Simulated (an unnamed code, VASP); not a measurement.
# SnS2 (Berndtite-2T) in two plane-wave programs, part 2 of 2

Aim: how closely do two programs agree when they are given the same cell, functional and k mesh? The cell is taken from a series of runs on this material, whose earlier steps may have relaxed, scaled, displaced or heated it; both programs get it as it stands.

VASP 6.6.1 and the unnamed code.

So far: Set-up; VASP: zone-centre phonons, LDA.

## Step 3: unnamed code: zone-centre phonons, LDA

Level of this step: the unnamed code beside VASP: Kohn-Sham DFT, plane waves, LDA (unnamed code).

The unnamed code runs on its default PAW (the set named soft_2) files.

The same cell, functional (in two slightly different forms) and mesh now go to the unnamed code, which takes its cutoff from its data sets.

input.yaml reads:

```yaml
crystal:
  lattice:
    - [3.6320769973, 0.0, 0.0]
    - [-1.8160384986, 3.1454709481, 0.0]
    - [0.0, 0.0, 5.6993395949]
  atoms:
    - { symbol: Sn, position: [0.0, 0.0, 0.0] }
    - { symbol: S, position: [0.3333333333, 0.6666666667, 0.2574430026] }
    - { symbol: S, position: [0.6666666667, 0.3333333333, 0.7425569974] }
kpoints:
  mp_grid: { grid: [9, 9, 4] }
hamiltonian:
  xc: lda
scf:
  occupations: { method: fixed }
output:
  eigenvalues: true
phonons:
  method: dfpt
```

Command:

```
$ dft run input.yaml --threads 4 --pin off --max-ram 14336MiB --backend cpu --events-out ev --progress --plain --runs-dir out
```

Numbers of over 12 decimals in the logs are rounded to 6 here.

The program printed:

```text
Engine: dft, aarch64-unknown-linux-gnu
Pseudopotentials: kind: paw
Pseudopotential: Sn, paw, valence charge 14, recommended cutoff 420 eV (normal), Sn.paw
Pseudopotential: S, paw, valence charge 6, recommended cutoff 420 eV (normal), S.paw
Functional definition: SPW92
  exchange = slater_x
  correlation = pw_c
Crystal: 3 atoms, lattice volume = 65.113 Å³
Basis set: ecut = 420 eV, 1243 PW (Γ), exchange–correlation on 50×50×80 points (8 copies of the dense FFT grid, shifted against one another)
Bands: 17, of which v1, the nominal top of the filled ones, is band 13 counted from 1 (12 counted from 0)
Symmetry: 12 space group operations
k-points: 95 of 324 (irreducible under 2 space group operations, time reversal used)
Non-local potential: Sn, projectors of the file, l = 0: 2, l = 1: 2, l = 2: 2, l = 3: 2
Non-local potential: S, projectors of the file, l = 0: 2, l = 1: 2, l = 2: 2
PAW form: soft (Blöchl's): semilocal exchange-correlation on the pseudo side does not see the compensation charge
PAW frozen core: Sn, regenerated for the run's functional, and the local potential with it (the file was generated under x = pbe(κ = 0.804, μ = 0.219515), c = pbe(β = 0.066725))
PAW frozen core: S, regenerated for the run's functional, and the local potential with it (the file was generated under x = pbe(κ = 0.804, μ = 0.219515), c = pbe(β = 0.066725))
PAW one-centre angular grid: Sn, 590 points (default); XC on 64 Gauss nodes
PAW one-centre angular grid: S, 110 points (default); XC on 64 Gauss nodes
Initial density: superposition of atomic densities (neutral atoms: chi_scale 0, normalization atom), corrected by the library's trained network
Initial wavefunctions: pseudopotential atomic-orbital guess
Functional: x = slater, c = lda
SCF iter   1: F=—  HF=-7619.814193 eV  |F-HF|=—  |Δ(HF+E_count)|=         —  Δρ=7.67e-3  dr2=3.90e-2  ethr=1.77e-3  ⟨swp⟩=5.0  Hψ=7593  notcnv=0  defer=178
preconditioner: auto → Resta (q_TF=auto, 2.341 Å⁻¹)  ε∞=3.2  [insulator: Δε(μ)=1.036 eV  Ē_g=15.988 eV  n_scr=22 (ndim 8)  ℏωp=23.5 eV  f_vac=0.014  ε∞_Penn≈3.2]
SCF iter   2: F=—  HF=-7619.802265 eV  |F-HF|=—  |Δ(HF+E_count)|=   1.19e-2  Δρ=3.50e-3  dr2=5.28e-3  ethr=1.50e-4  ⟨swp⟩=2.1  Hψ=2633  notcnv=0  defer=187
SCF iter   3: F=—  HF=-7619.800662 eV  |F-HF|=—  |Δ(HF+E_count)|=   1.60e-3  Δρ=7.10e-4  dr2=2.58e-4  ethr=2.03e-5  ⟨swp⟩=2.0  Hψ=3043  notcnv=0  defer=187
SCF iter   4: F=—  HF=-7619.800603 eV  |F-HF|=—  |Δ(HF+E_count)|=   5.84e-5  Δρ=2.02e-4  dr2=2.35e-5  ethr=9.94e-7  ⟨swp⟩=2.0  Hψ=2473  notcnv=0  defer=187
SCF iter   5: F=—  HF=-7619.800602 eV  |F-HF|=—  |Δ(HF+E_count)|=   1.39e-6  Δρ=3.82e-5  dr2=1.21e-6  ethr=9.03e-8  ⟨swp⟩=2.4  Hψ=2854  notcnv=0  defer=11
SCF iter   6: F=—  HF=-7619.800602 eV  |F-HF|=—  |Δ(HF+E_count)|=   2.65e-7  Δρ=1.05e-5  dr2=7.71e-8  ethr=4.64e-9  ⟨swp⟩=2.8  Hψ=2806  notcnv=0
SCF iter   7: F=—  HF=-7619.800602 eV  |F-HF|=—  |Δ(HF+E_count)|=   2.75e-9  Δρ=2.51e-6  dr2=4.15e-9  ethr=2.97e-10  ⟨swp⟩=2.0  Hψ=2850  notcnv=0
SCF iter   8: F=—  HF=-7619.800602 eV  |F-HF|=—  |Δ(HF+E_count)|=  7.37e-10  Δρ=3.66e-7  dr2=1.21e-10  ethr=1.60e-11  ⟨swp⟩=2.0  Hψ=2850  notcnv=0
SCF iter   9: F=-7619.800602 eV  HF=-7619.800602 eV  |F-HF|=1.82e-12  |Δ(HF+E_count)|=  5.46e-12  Δρ=9.07e-8  dr2=5.84e-12  ethr=1.00e-12  ⟨swp⟩=8.3  Hψ=9978  notcnv=0
SCF 1 converged in 9 iterations: F = -7619.800602 eV  dr2 = 5.84e-12
  greatest PAW one-centre occupation: 0.994 electrons in one spin orbital (limit 2), on the Sn atom at site 0 (counted from 0), in its partial waves of l = 2
DFPT response loops at Γ: preconditioner auto → Resta (q_TF=auto, 2.341 Å⁻¹)  ε∞=7.4 (no band partly filled); β = 1.00, the filter's whole step (`scf.mixing.beta` (0.50) is not read by the response loops at its default; to damp them type it under 1.00, their step now; it binds the ground state too); Broyden in place of MSR1
SCF converged after 9 iterations
Free energy (F): -7619.800602 eV
Harris-Foulkes:  -7619.800602 eV  (|F-HF|=1.82e-12)
Internal energy: -7619.800602 eV  (E = F + TS)
E sigma→0 (E₀):  -7619.800602 eV
Fermi energy:    7.053421 eV
--- Per-component energies (eV) ---
  E_band       = -110.612896
  E_kinetic    = 403.311851
  E_local      = -1498.464072  (includes V_loc(G=0)·N_el)
  E_nonlocal   = 33.370772
  E_hartree    = 799.584518
  E_xc         = -570.061355
  E_vxc        = -272.710308  (∫ρ·V_xc dr)
  E_paw        = -5138.372393  (= ΣΔE_a)
  E_vpaw       = -375.290133  (= ΣTr[D̂ρ^β])
  E_aug_tail   = 0.000002  (compensation charges beyond the density's cutoff)
  E_ewald      = -1649.901219
  E_core_change = 0.731293  (= ΣΔE_core)
  E_smearing   = -0.000000  (= −TS)
  E_closure    = 0.000000  (closes the sum)
  Σ components = -7619.800602   (vs F -7619.800602, Δ=0.00e0)
--- Band table (eV; the first three rows and the last of 95) ---
  k-point 0: bands = [... 9 lower, 6.2111, 6.4647, 6.4647, 7.0534, 8.6222, 10.3110, 12.1990, 12.1990]
  k-point 1: bands = [... 9 lower, 6.1340, 6.1340, 6.5803, 6.5803, 9.4559, 10.3735, 12.0123, 12.0123]
  k-point 2: bands = [... 9 lower, 6.0854, 6.0854, 6.6687, 6.6687, 9.9811, 10.4193, 11.8400, 11.8400]
  k-point 94: bands = [... 9 lower, 3.4863, 4.3184, 6.2394, 6.2985, 9.5835, 12.0361, 12.8612, 13.3362]
--- Phonons (Γ-DFPT): 4 representative perturbations + reference, on 95 of 324 k-points (Σ response iterations 12) ---
  k mesh reduced under 2 symmetry operations, with k and −k counted as one. Each operation leaves every solved perturbation unchanged. A smaller set is not used because it would not reduce the number of displacements times k-points to solve
  ASR residual: 1.452e-4 → 0.000e0 eV/Å²; symmetrization residual: 5.310e-6 eV/Å²
  ASR residual per site (eV/Å²): 1.45e-4 2.13e-5 2.13e-5
  Γ frequencies (cm⁻¹): 0.00 0.00 0.00 206.22 206.22 212.78 212.78 307.20 336.41
  non-analytic LO–TO correction: not included (Born effective charges unavailable; polar crystals: no LO–TO splitting at Γ)
```

Elapsed: 13 s, on 4 threads of Arm Neoverse V1, shared host; peak memory 0.61 GiB.

## Step 4: Side by side

Known differences besides the potentials themselves: fixed occupations in the unnamed code, narrow Gaussian smearing in VASP; the cutoff is 420 eV in the unnamed code and 500 eV in VASP; VASP's log shows a relativistic correction to its local exchange, the unnamed code's none. Total energies have different zeros and are not compared.

The two programs side by side:

```
                  quantity  unnamed  VASP  difference
optical mode 1 to 2 (cm⁻¹)   206.2  205.6     +0.29 %
optical mode 3 to 4 (cm⁻¹)   212.8  212.1     +0.34 %
     optical mode 5 (cm⁻¹)   307.2  307.7     -0.15 %
     optical mode 6 (cm⁻¹)   336.4  337.2     -0.25 %
```

Modes are paired by rising frequency, not by their patterns, so a pair may set unlike modes beside each other; they are those without the splitting of longitudinal modes.

## Step 5: What came out

| Property | Result |
| --- | --- |
| r.m.s. difference of the optical zone-centre modes, each program's sorted by frequency (zone-centre phonons, LDA) | 0.67 cm⁻¹ |

What this shows: The r.m.s. difference of the optical zone-centre modes, each program's sorted by frequency is 0.67 cm⁻¹ (zone-centre phonons, LDA). Such differences can come from data sets, numerical settings and the points named under the comparisons, not from the functional's error against experiment.

[Lines on the potential files, build, host, timing and source positions are cut from VASP's logs without a mark.]

[Logs are printed without paths, hosts, clocks, repeated set-up lines and the standing remarks that a program may print on its own settings, such as how far it seeks lower states.]

[Hosts, paths, dates, database ids (printed as entryN), source tags and the programs' standing remarks are cut or masked in the printed files.]

[VASP runs that did not converge can be left out without a line of their own.]
